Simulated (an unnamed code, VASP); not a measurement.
## Cu2O (Cuprite): VASP beside the unnamed code

Aim: how closely do two programs agree when they are given the same cell, functional and k mesh?

Method: plane waves, with VASP 6.6.1 beside it; band structure at LDA, band structure at PBEsol and band structure at r2SCAN, in the unnamed code.

The database entry behind the starting cell differs from later determinations by our own check (0.1 to 0.3 % short, probably kX units), so it need not match the best structure at ambient conditions.

**1. The starting structure**

Symmetry: Pn-3m, No. 224, cubic system. The conventional cell has a = 4.260 Å, b = 4.260 Å, c = 4.260 Å, α = 90.00°, β = 90.00°, γ = 90.00°. Nearest to Cu lie 2 O at 1.84 Å. Nearest to O lie 4 Cu at 1.84 Å. Farther neighbours and most contacts between anions are not listed.

Coordinates:

```cif
data_structure
_symmetry_space_group_name_H-M 'Pn-3m:1'
_symmetry_Int_Tables_number 224
_cell_length_a 4.2600
_cell_length_b 4.2600
_cell_length_c 4.2600
_cell_angle_alpha 90.000
_cell_angle_beta 90.000
_cell_angle_gamma 90.000
_cell_volume 77.31
loop_
_atom_site_label
_atom_site_type_symbol
_atom_site_symmetry_multiplicity
_atom_site_Wyckoff_symbol
_atom_site_fract_x
_atom_site_fract_y
_atom_site_fract_z
_atom_site_occupancy
Cu1 Cu 4 b 0.25000 0.25000 0.25000 1
O1 O 2 a 0.00000 0.00000 0.00000 1
```

**2. VASP: band structure, LDA**

Levels along a path test the potential and the projectors away from the mesh points.

Lines of VASP's logs that name or quote its potential files are left out.

Contents of INCAR:

```
SYSTEM = Cu2O
PREC = Accurate
ENCUT = 520
EDIFF = 1E-06
NELM = 100
ISMEAR = 0
SIGMA = 0.02
LREAL = .FALSE.
ALGO = Normal
GGA = CA
NBANDS = 44
LASPH = .TRUE.
LORBIT = 11
LWAVE = .FALSE.
LCHARG = .FALSE.
KPAR = 2
NCORE = 4
```

Contents of POSCAR:

```
Cu2O
1.0
    4.2600000000      0.0000000000      0.0000000000
    0.0000000000      4.2600000000      0.0000000000
    0.0000000000      0.0000000000      4.2600000000
Cu O
4 2
Direct
    0.2500000000      0.2500000000      0.2500000000
    0.2500000000      0.7500000000      0.7500000000
    0.7500000000      0.7500000000      0.2500000000
    0.7500000000      0.2500000000      0.7500000000
    0.0000000000      0.0000000000      0.0000000000
    0.5000000000      0.5000000000      0.5000000000
```

Contents of KPOINTS:

```
Automatic mesh
0
Gamma
3 3 3
0 0 0
```

Contents of KPOINTS_OPT:

```
Line mode
16
Line-mode
Reciprocal
  0.00000000   0.00000000   0.00000000 GAMMA
  0.00000000   0.50000000   0.00000000 X

  0.00000000   0.50000000   0.00000000 X
  0.50000000   0.50000000   0.00000000 M

  0.50000000   0.50000000   0.00000000 M
  0.00000000   0.00000000   0.00000000 GAMMA

  0.00000000   0.00000000   0.00000000 GAMMA
  0.50000000   0.50000000   0.50000000 R

  0.50000000   0.50000000   0.50000000 R
  0.00000000   0.50000000   0.00000000 X

  0.50000000   0.50000000   0.00000000 M
  0.50000000   0.50000000   0.50000000 R
```

Potentials, in the order of the species: Cu and O (PBE family, release 64).

The run is started by

```bash
$ mpirun -np 8 vasp_std
```

Numbers of over 12 decimals in the logs are rounded to 6 here.

The program printed:

```text
[banner, memory and clock lines left out]
running    8 mpi-ranks, on    1 nodes
 distrk:  each k-point on    4 cores,    2 groups
 distr:  one band on    4 cores,    1 groups

 POSCAR found type information on POSCAR CuO
 POSCAR found :  2 types and       6 ions
|                                                                             |
|               ----> ADVICE to this user running VASP <----                  |
|                                                                             |
|     You enforced a specific xc type in the INCAR file but a different       |
|     [... a line on the potential file left out ...]
|     I HOPE YOU KNOW WHAT YOU ARE DOING!                                     |
|                                                                             |

 LDA part: xc-table for (Slater(with rela. corr.)+CA(PZ))
 , standard interpolation
 POSCAR, INCAR and KPOINTS ok, starting setup
 FFT: planning ... GRIDC
 FFT: planning ... GRID_SOFT
 FFT: planning ... GRID
 WAVECAR not read
 entering main loop
       N       E                     dE             d eps       ncg     rms          rms(c)
DAV:   1     0.554006408732E+03    0.55401E+03   -0.23445E+04   352   0.197E+03
DAV:   2     0.609112427650E+02   -0.49310E+03   -0.45630E+03   352   0.405E+02
DAV:   3    -0.333670871164E+02   -0.94278E+02   -0.88148E+02   392   0.190E+02
DAV:   4    -0.390919021624E+02   -0.57248E+01   -0.56323E+01   480   0.549E+01
DAV:   5    -0.391845790770E+02   -0.92677E-01   -0.92610E-01   472   0.704E+00    0.201E+01
DAV:   6    -0.372513729675E+02    0.19332E+01   -0.52306E+01   456   0.129E+02    0.144E+01
DAV:   7    -0.326206907535E+02    0.46307E+01   -0.14001E+01   476   0.835E+01    0.284E+00
DAV:   8    -0.326254249771E+02   -0.47342E-02   -0.11229E+00   504   0.724E+00    0.145E+00
DAV:   9    -0.325946165200E+02    0.30808E-01   -0.62446E-02   460   0.285E+00    0.655E-01
DAV:  10    -0.325879207095E+02    0.66958E-02   -0.26099E-02   472   0.255E+00    0.185E-01
DAV:  11    -0.325875047517E+02    0.41596E-03   -0.21620E-03   488   0.567E-01    0.688E-02
DAV:  12    -0.325874201412E+02    0.84610E-04   -0.25456E-04   460   0.176E-01    0.192E-02
DAV:  13    -0.325874217043E+02   -0.15631E-05   -0.76803E-05   484   0.962E-02    0.725E-03
DAV:  14    -0.325874210773E+02    0.62697E-06   -0.44041E-06   368   0.346E-02
   1 F= -.32587421E+02 E0= -.32587421E+02  d E =-.369516E-24
 Start KPOINTS_OPT (optional k-point list driver)
k-point batch [1-4\96]
       N       E                     dE             ncg
DAV:   1     0.234130097486E+04    0.20059E+04      360
DAV:   2     0.444006116656E+03   -0.18973E+04      352
DAV:   3     0.772549076265E+02   -0.36675E+03      396
DAV:   4     0.534540566805E+02   -0.23801E+02      496
DAV:   5     0.532219425541E+02   -0.23211E+00      432
DAV:   6     0.532176219941E+02   -0.43206E-02      524
DAV:   7     0.532175522700E+02   -0.69724E-04      448
DAV:   8     0.532175492091E+02   -0.30608E-05      412
DAV:   9     0.532175490539E+02   -0.15528E-06      280
[...]
k-point batch [93-96\96]
       N       E                     dE             ncg
DAV:   1     0.228565056653E+04   -0.56800E+04      360
DAV:   2     0.408610739416E+03   -0.18770E+04      352
DAV:   3     0.592066606594E+02   -0.34940E+03      368
DAV:   4     0.416234122559E+02   -0.17583E+02      488
DAV:   5     0.414443684225E+02   -0.17904E+00      432
DAV:   6     0.414409810708E+02   -0.33874E-02      452
DAV:   7     0.414408738324E+02   -0.10724E-03      424
DAV:   8     0.414408680759E+02   -0.57564E-05      380
DAV:   9     0.414408677877E+02   -0.28829E-06      312
```

From OUTCAR (step 2):

```text
ion  position               nearest neighbor table
   1  0.250  0.250  0.250-   5 1.84   6 1.84
   2  0.250  0.750  0.750-   5 1.84   6 1.84
   3  0.750  0.750  0.250-   5 1.84   6 1.84
   4  0.750  0.250  0.750-   5 1.84   6 1.84
   5  0.000  0.000  0.000-   1 1.84   2 1.84   3 1.84   4 1.84
   6  0.500  0.500  0.500-   1 1.84   2 1.84   3 1.84   4 1.84

  LATTYP: Found a simple cubic cell.
 ALAT       =     4.2600000000

 Subroutine GETGRP returns: Found 48 space group operations
 (whereof 24 operations were pure point group operations)

The static configuration has the point symmetry T_d .
 The point group associated with its full space group is O_h .

 Found      4 irreducible k-points:

   k-points           NKPTS =      4   k-points in BZ     NKDIM =      4   number of bands    NBANDS=     44

   dimension x,y,z NGX =    32 NGY =   32 NGZ =   32
   dimension x,y,z NGXF=    64 NGYF=   64 NGZF=   64

   ENCUT  =  520.0 eV  38.22 Ry    6.18 a.u.   7.92  7.92  7.92*2*pi/ulx,y,z

   NELECT =      56.0000    total number of electrons

 k-points in reciprocal lattice and weights: Automatic mesh
   0.00000000  0.00000000  0.00000000       0.037
   0.33333333  0.00000000  0.00000000       0.222
   0.33333333  0.33333333  0.00000000       0.444
   0.33333333  0.33333333  0.33333333       0.296

 average (electrostatic) potential at core
       1 -65.7776       2 -65.7776       3 -65.7776       4 -65.7776       5 -71.9178
       6 -71.9178

 E-fermi :   4.4807

 k-point     1 :       0.0000    0.0000    0.0000
  band No.  band energies     occupation
    ...
     24       2.7669      2.00000
     25       2.7669      2.00000
     26       4.3398      2.00000
     27       4.3398      2.00000
     28       4.3398      2.00000
     29       4.8854      0.00000
     30       5.5552      0.00000
     31       5.5552      0.00000
     32      12.2262      0.00000
     33      12.2262      0.00000
    ...

 k-point     2 :       0.3333    0.0000    0.0000
  band No.  band energies     occupation
    ...
     24       2.6692      2.00000
     25       2.9424      2.00000
     26       2.9424      2.00000
     27       4.0822      2.00000
     28       4.0822      2.00000
     29       5.7869      0.00000
     30       7.0731      0.00000
     31       7.0930      0.00000
     32      10.3321      0.00000
     33      11.8190      0.00000
    ...

 k-point     3 :       0.3333    0.3333    0.0000
  band No.  band energies     occupation
    ...
     24       2.9555      2.00000
     25       2.9908      2.00000
     26       3.0335      2.00000
     27       3.6822      2.00000
     28       3.8834      2.00000
     29       6.2082      0.00000
     30       6.7403      0.00000
     31       7.9179      0.00000
     32       8.7008      0.00000
     33      11.0033      0.00000
    ...

  Total       -3.2766930     -3.2766930     -3.2766930      0.0000000      0.0000000     -0.0000000
  in kB      -67.9074691    -67.9074691    -67.9074691      0.0000000      0.0000000     -0.0000000
  external PRESSURE =     -67.9074691 kB  Pullay stress =       0.0000000 kB

  energy-cutoff  :      520.00
  volume of cell :       77.31
      direct lattice vectors                 reciprocal lattice vectors
     4.260000000  0.000000000  0.000000000     0.234741784  0.000000000  0.000000000
     0.000000000  4.260000000  0.000000000     0.000000000  0.234741784  0.000000000
     0.000000000  0.000000000  4.260000000     0.000000000  0.000000000  0.234741784

 POSITION                                       TOTAL-FORCE (eV/Angst)
 -----------------------------------------------------------------------------------
      1.06500      1.06500      1.06500         0.000000      0.000000     -0.000000
      1.06500      3.19500      3.19500        -0.000000     -0.000000     -0.000000
      3.19500      3.19500      1.06500         0.000000      0.000000      0.000000
      3.19500      1.06500      3.19500        -0.000000     -0.000000      0.000000
      0.00000      0.00000      0.00000         0.000000     -0.000000     -0.000000
      2.13000      2.13000      2.13000        -0.000000     -0.000000     -0.000000
 -----------------------------------------------------------------------------------
    total drift:                               -0.000000      0.000000      0.000000

  FREE ENERGIE OF THE ION-ELECTRON SYSTEM (eV)
  ---------------------------------------------------
  free  energy   TOTEN  =       -32.5874210773 eV

  energy  without entropy=      -32.5874210773  energy(sigma->0) =      -32.58742108

 total charge
# of ion       s       p       d       tot
------------------------------------------
    1        0.436   0.332   9.234  10.001
    2        0.436   0.332   9.234  10.001
    3        0.436   0.332   9.234  10.001
    4        0.436   0.332   9.234  10.001
    5        1.528   3.463   0.000   4.991
    6        1.528   3.463   0.000   4.991
--------------------------------------------------
tot          4.799   8.253  36.935  49.988

[... 1 further part left out ...]
```

This run has no spin polarisation, so a moment on Cu, if there is one, isn't seen. The PAW data sets were made with PBE, though LDA sets exist; this is a small mismatch. At this level the cell is under a tension of 6.8 GPa, so at these settings it is away from equilibrium.

**3. The unnamed code: band structure, LDA**

The unnamed code runs on its default PAW (the set named soft_2) files.

The same cell, functional (in two slightly different forms), mesh and smearing now go to the unnamed code, which takes its cutoff from its data sets.

Contents of input.yaml:

```yaml
crystal:
  lattice:
    - [4.26, 0.0, 0.0]
    - [0.0, 4.26, 0.0]
    - [0.0, 0.0, 4.26]
  atoms:
    - { symbol: Cu, position: [0.25, 0.25, 0.25] }
    - { symbol: Cu, position: [0.25, 0.75, 0.75] }
    - { symbol: Cu, position: [0.75, 0.75, 0.25] }
    - { symbol: Cu, position: [0.75, 0.25, 0.75] }
    - { symbol: O, position: [0.0, 0.0, 0.0] }
    - { symbol: O, position: [0.5, 0.5, 0.5] }
hamiltonian:
  xc: lda
  pseudopotentials: { kind: paw }
kpoints:
  mp_grid: { grid: [3, 3, 3] }
  band_path:
    path:
      - [0.0, 0.0, 0.0]
      - [0.0, 0.1, 0.0]
      - [0.0, 0.2, 0.0]
      - [0.0, 0.3, 0.0]
      - [0.0, 0.43333, 0.0]
      - [0.0, 0.5, 0.0]
      - [0.1, 0.5, 0.0]
      - [0.2, 0.5, 0.0]
      - [0.33333, 0.5, 0.0]
      - [0.43333, 0.5, 0.0]
      - [0.5, 0.5, 0.0]
      - [0.36667, 0.36667, 0.0]
      - [0.26667, 0.26667, 0.0]
      - [0.16667, 0.16667, 0.0]
      - [0.06667, 0.06667, 0.0]
      - [0.03333, 0.03333, 0.03333]
      - [0.13333, 0.13333, 0.13333]
      - [0.23333, 0.23333, 0.23333]
      - [0.33333, 0.33333, 0.33333]
      - [0.46667, 0.46667, 0.46667]
      - [0.46667, 0.5, 0.46667]
      - [0.36667, 0.5, 0.36667]
      - [0.23333, 0.5, 0.23333]
      - [0.13333, 0.5, 0.13333]
      - [0.03333, 0.5, 0.03333]
      - [0.5, 0.5, 0.03333]
      - [0.5, 0.5, 0.16667]
      - [0.5, 0.5, 0.26667]
      - [0.5, 0.5, 0.36667]
      - [0.5, 0.5, 0.5]
    npoints: 1
scf:
  occupations: { method: gaussian, width: 0.02 }
  n_extra_bands: 9
output:
  forces: true
  stress: true
  eigenvalues: true
```

The run is started by

```bash
$ dft run input.yaml --threads 4 --pin off --max-ram 9216MiB --backend cpu --events-out ev --progress --plain --runs-dir out
```

The program printed:

```text
scf.n_extra_bands = 9 over 44 filled bands (N_el = 88.0): the run solves 53 bands
Engine: dft, aarch64-unknown-linux-gnu
Pseudopotentials: kind: paw
Pseudopotential: Cu, paw, valence charge 19, recommended cutoff 420 eV (normal), Cu.paw
Pseudopotential: O, paw, valence charge 6, recommended cutoff 420 eV (normal), O.paw
Functional definition: SPW92
  exchange = slater_x
  correlation = pw_c
Crystal: 6 atoms, lattice volume = 77.309 Å³
Basis set: ecut = 420 eV, 1503 PW (Γ)
Bands: 53, of which v1, the nominal top of the filled ones, is band 44 counted from 1 (43 counted from 0)
Symmetry: 48 space group operations
Space group: Pn-3m (ITA 224), of the structure as read, at distance tolerance 4.3e-5 Å
k-points: 4 of 27
Non-local potential: Cu, projectors of the file, l = 0: 3, l = 1: 2, l = 2: 3, l = 3: 1
Non-local potential: O, projectors of the file, l = 0: 2, l = 1: 2, l = 2: 1
PAW form: soft (Blöchl's): semilocal exchange-correlation on the pseudo side does not see the compensation charge
PAW frozen core: Cu, regenerated for the run's functional, and the local potential with it (the file was generated under x = pbe(κ = 0.804, μ = 0.219515), c = pbe(β = 0.066725))
PAW frozen core: O, regenerated for the run's functional, and the local potential with it (the file was generated under x = pbe(κ = 0.804, μ = 0.219515), c = pbe(β = 0.066725))
PAW one-centre angular grid: Cu, 590 points (default); XC on 64 Gauss nodes
PAW one-centre angular grid: O, 110 points (default); XC on 64 Gauss nodes
Initial density: superposition of atomic densities (neutral atoms: chi_scale 0, normalization atom), corrected by the library's trained network
Initial wavefunctions: pseudopotential atomic-orbital guess
Functional: x = slater, c = lda
SCF iter   1: F=—  HF=-27330.493198 eV  |F-HF|=—  |Δ(HF+E_count)|=         —  Δρ=2.25e-2  dr2=2.30e-1  ethr=1.77e-3  ⟨swp⟩=6.0  Hψ=726  notcnv=0
preconditioner: auto → Resta (q_TF=auto, 2.788 Å⁻¹)  ε∞=11.3  [insulator: Δε(μ)=0.528 eV  Ē_g=9.852 eV  σ=0.020 eV  W_gap=1.00  n_scr=26 (ndim 8)  ℏωp=31.6 eV  f_vac=0.023  D(μ)=0.00/eV (n_scr^D=0)  ε∞_Penn≈11.3]
SCF iter   2: F=—  HF=-27330.457939 eV  |F-HF|=—  |Δ(HF+E_count)|=   3.53e-2  Δρ=1.09e-2  dr2=5.47e-2  ethr=2.61e-4  ⟨swp⟩=2.0  Hψ=372  notcnv=0  defer=12
SCF iter   3: F=—  HF=-27330.437969 eV  |F-HF|=—  |Δ(HF+E_count)|=   2.00e-2  Δρ=4.92e-3  dr2=8.72e-3  ethr=6.22e-5  ⟨swp⟩=2.5  Hψ=386  notcnv=0  defer=12
SCF iter   4: F=—  HF=-27330.436353 eV  |F-HF|=—  |Δ(HF+E_count)|=   1.62e-3  Δρ=1.78e-3  dr2=1.10e-3  ethr=9.90e-6  ⟨swp⟩=2.5  Hψ=287  notcnv=0  defer=12
SCF iter   5: F=—  HF=-27330.436034 eV  |F-HF|=—  |Δ(HF+E_count)|=   3.19e-4  Δρ=2.93e-4  dr2=4.45e-5  ethr=1.25e-6  ⟨swp⟩=2.5  Hψ=285  notcnv=0  defer=12
SCF iter   6: F=—  HF=-27330.436077 eV  |F-HF|=—  |Δ(HF+E_count)|=   4.25e-5  Δρ=6.64e-5  dr2=1.39e-6  ethr=5.06e-8  ⟨swp⟩=2.0  Hψ=297  notcnv=0  defer=12
SCF iter   7: F=—  HF=-27330.436077 eV  |F-HF|=—  |Δ(HF+E_count)|=   3.46e-7  Δρ=2.44e-5  dr2=2.01e-7  ethr=1.58e-9  ⟨swp⟩=2.2  Hψ=236  notcnv=0  defer=12
SCF iter   8: F=-27330.436077 eV  HF=-27330.436077 eV  |F-HF|=1.27e-9  |Δ(HF+E_count)|=   5.38e-8  Δρ=2.50e-6  dr2=4.58e-9  ethr=1.14e-10  ⟨swp⟩=8.2  Hψ=785  notcnv=0
SCF 1 converged in 8 iterations: F = -27330.436077 eV  dr2 = 4.58e-9
  greatest PAW one-centre occupation: 1.000 electrons in one spin orbital (limit 2), on the Cu atom at site 3 (counted from 0), in its partial waves of l = 0
NSCF: frozen V_eff on 30 k-points
SCF converged after 8 iterations
Free energy (F): -27330.436077 eV
Harris-Foulkes:  -27330.436077 eV  (|F-HF|=1.27e-9)
Internal energy: -27330.436077 eV  (E = F + TS)
E sigma→0 (E₀):  -27330.436077 eV
Fermi energy:    10.816790 eV
--- Per-component energies (eV) ---
  E_band       = -1852.796386
  E_kinetic    = 1543.666373
  E_local      = -19746.167273  (includes V_loc(G=0)·N_el)
  E_nonlocal   = 1695.473319
  E_hartree    = 8597.875726
  E_xc         = -493.482768
  E_vxc        = -638.345224  (∫ρ·V_xc dr)
  E_paw        = -6679.540647  (= ΣΔE_a)
  E_vpaw       = -1903.183798  (= ΣTr[D̂ρ^β])
  E_aug_tail   = 0.005860  (compensation charges beyond the density's cutoff)
  E_ewald      = -12250.259150
  E_core_change = 1.992483  (= ΣΔE_core)
  E_smearing   = -0.000000  (= −TS)
  E_closure    = 0.000000  (closes the sum)
  Σ components = -27330.436077   (vs F -27330.436077, Δ=0.00e0)
--- Forces (eV/Å), atoms counted from 1 ---
  atom   1  Cu     0.00000000    -0.00000000     0.00000000
  atom   2  Cu     0.00000000    -0.00000000     0.00000000
  atom   3  Cu     0.00000000    -0.00000000    -0.00000000
  atom   4  Cu     0.00000000    -0.00000000     0.00000000
  atom   5  O      0.00000000    -0.00000000    -0.00000000
  atom   6  O      0.00000000     0.00000000    -0.00000000
  max |Σ_I F_I| component: 3.47e-18 eV/Å
--- Stress (GPa, compression-positive) ---
       -8.070302       0.000000       0.000000
        0.000000      -8.070302       0.000000
        0.000000       0.000000      -8.070302
  P = ⅓ Tr σ = -8.0703 GPa (-80.703 kbar)
--- Band table (eV) ---
  k-point 0: bands = [... 40 lower, 8.9912, 10.5476, 10.5476, 10.5476, 11.0852, 11.7387, 11.7387, 18.3905, ... 5 higher]
  k-point 1: bands = [... 40 lower, 9.1517, 9.1517, 10.2890, 10.2890, 11.9815, 13.2625, 13.2850, 16.5194, ... 5 higher]
  k-point 2: bands = [... 40 lower, 9.1997, 9.2407, 9.8900, 10.0890, 12.3998, 12.9301, 14.1077, 14.8884, ... 5 higher]
  k-point 3: bands = [... 40 lower, 9.3303, 9.7777, 9.7777, 9.7827, 12.8890, 13.5643, 13.5643, 14.6034, ... 5 higher]
```

Run time: 1.2 s. Hardware: 4 threads of Arm Neoverse V2, shared host; peak memory 0.36 GiB.

**4. Differences**

Known differences besides the potentials themselves: the two LDA forms differ slightly; the data sets hold 88 valence electrons in the unnamed code (default PAW (the set named soft_2) files) and 56 in VASP; the cutoff is 420 eV in the unnamed code and 520 eV in VASP; the unnamed code makes its cores anew for this functional, VASP keeps those of its PBE data sets; VASP's log shows a relativistic correction to its local exchange, the unnamed code's none. Total energies have different zeros and are not compared.

Both answers:

```csv
quantity,unnamed code,VASP,difference
pressure (GPa),-8.07,-6.79,-1.28
pressure without the unnamed code's Pulay correction (GPa),-8.58,-6.79,-1.79
gap over the path points (eV),0.538,0.546,-0.008
```

Levels at points of the path, from each program's valence-band top (eV; 4 filled, then empty):

```csv
k (reciprocal lattice),unnamed code,VASP
0.000 0.000 0.000,-1.56 0.00 0.00 0.00 0.54 1.19 1.19,-1.57 0.00 0.00 0.00 0.55 1.22 1.22
0.000 0.100 0.000,-1.57 -0.43 -0.03 -0.03 0.63 1.36 1.65,-1.58 -0.43 -0.03 -0.03 0.63 1.38 1.67
0.000 0.200 0.000,-1.58 -1.08 -0.10 -0.10 0.88 1.81 2.33,-1.59 -1.08 -0.10 -0.10 0.89 1.83 2.35
0.000 0.300 0.000,-1.46 -1.46 -0.21 -0.21 1.28 2.46 2.71,-1.46 -1.46 -0.21 -0.21 1.29 2.48 2.73
0.000 0.433 0.000,-1.23 -1.23 -0.38 -0.38 1.93 2.54 3.56,-1.23 -1.23 -0.38 -0.38 1.95 2.55 3.58
0.000 0.500 0.000,-1.18 -1.18 -0.41 -0.41 2.26 2.26 4.20,-1.18 -1.18 -0.41 -0.41 2.27 2.27 4.21
0.100 0.500 0.000,-1.20 -1.20 -0.44 -0.44 2.28 2.28 4.11,-1.20 -1.20 -0.44 -0.44 2.29 2.29 4.13
0.200 0.500 0.000,-1.22 -1.22 -0.51 -0.51 2.27 2.27 3.94,-1.22 -1.22 -0.51 -0.51 2.29 2.29 3.96
0.333 0.500 0.000,-1.23 -1.23 -0.61 -0.61 2.09 2.09 3.83,-1.23 -1.23 -0.61 -0.61 2.10 2.10 3.85
0.433 0.500 0.000,-1.21 -1.21 -0.66 -0.66 1.93 1.93 3.83,-1.21 -1.21 -0.66 -0.66 1.94 1.94 3.85
```

Among the levels compared at these points, filled levels agree within 16 meV and empty ones within 29 meV. The unnamed code's pressure holds a Pulay correction of 0.51 GPa; VASP's holds none.

(Continued in part 2 of 2.)

[Lines on the potential files, build, host, timing and source positions are cut from VASP's logs without a mark.]

[Logs are printed without paths, hosts, clocks, repeated set-up lines and the standing remarks that a program may print on its own settings, such as how far it seeks lower states.]

[Hosts, paths, dates, database ids (printed as entryN), source tags and the programs' standing remarks are cut or masked in the printed files.]

[VASP's PBE data sets in a run with another functional are called a small mismatch above; for pressures it isn't always small: they can move by 1 GPa and more.]
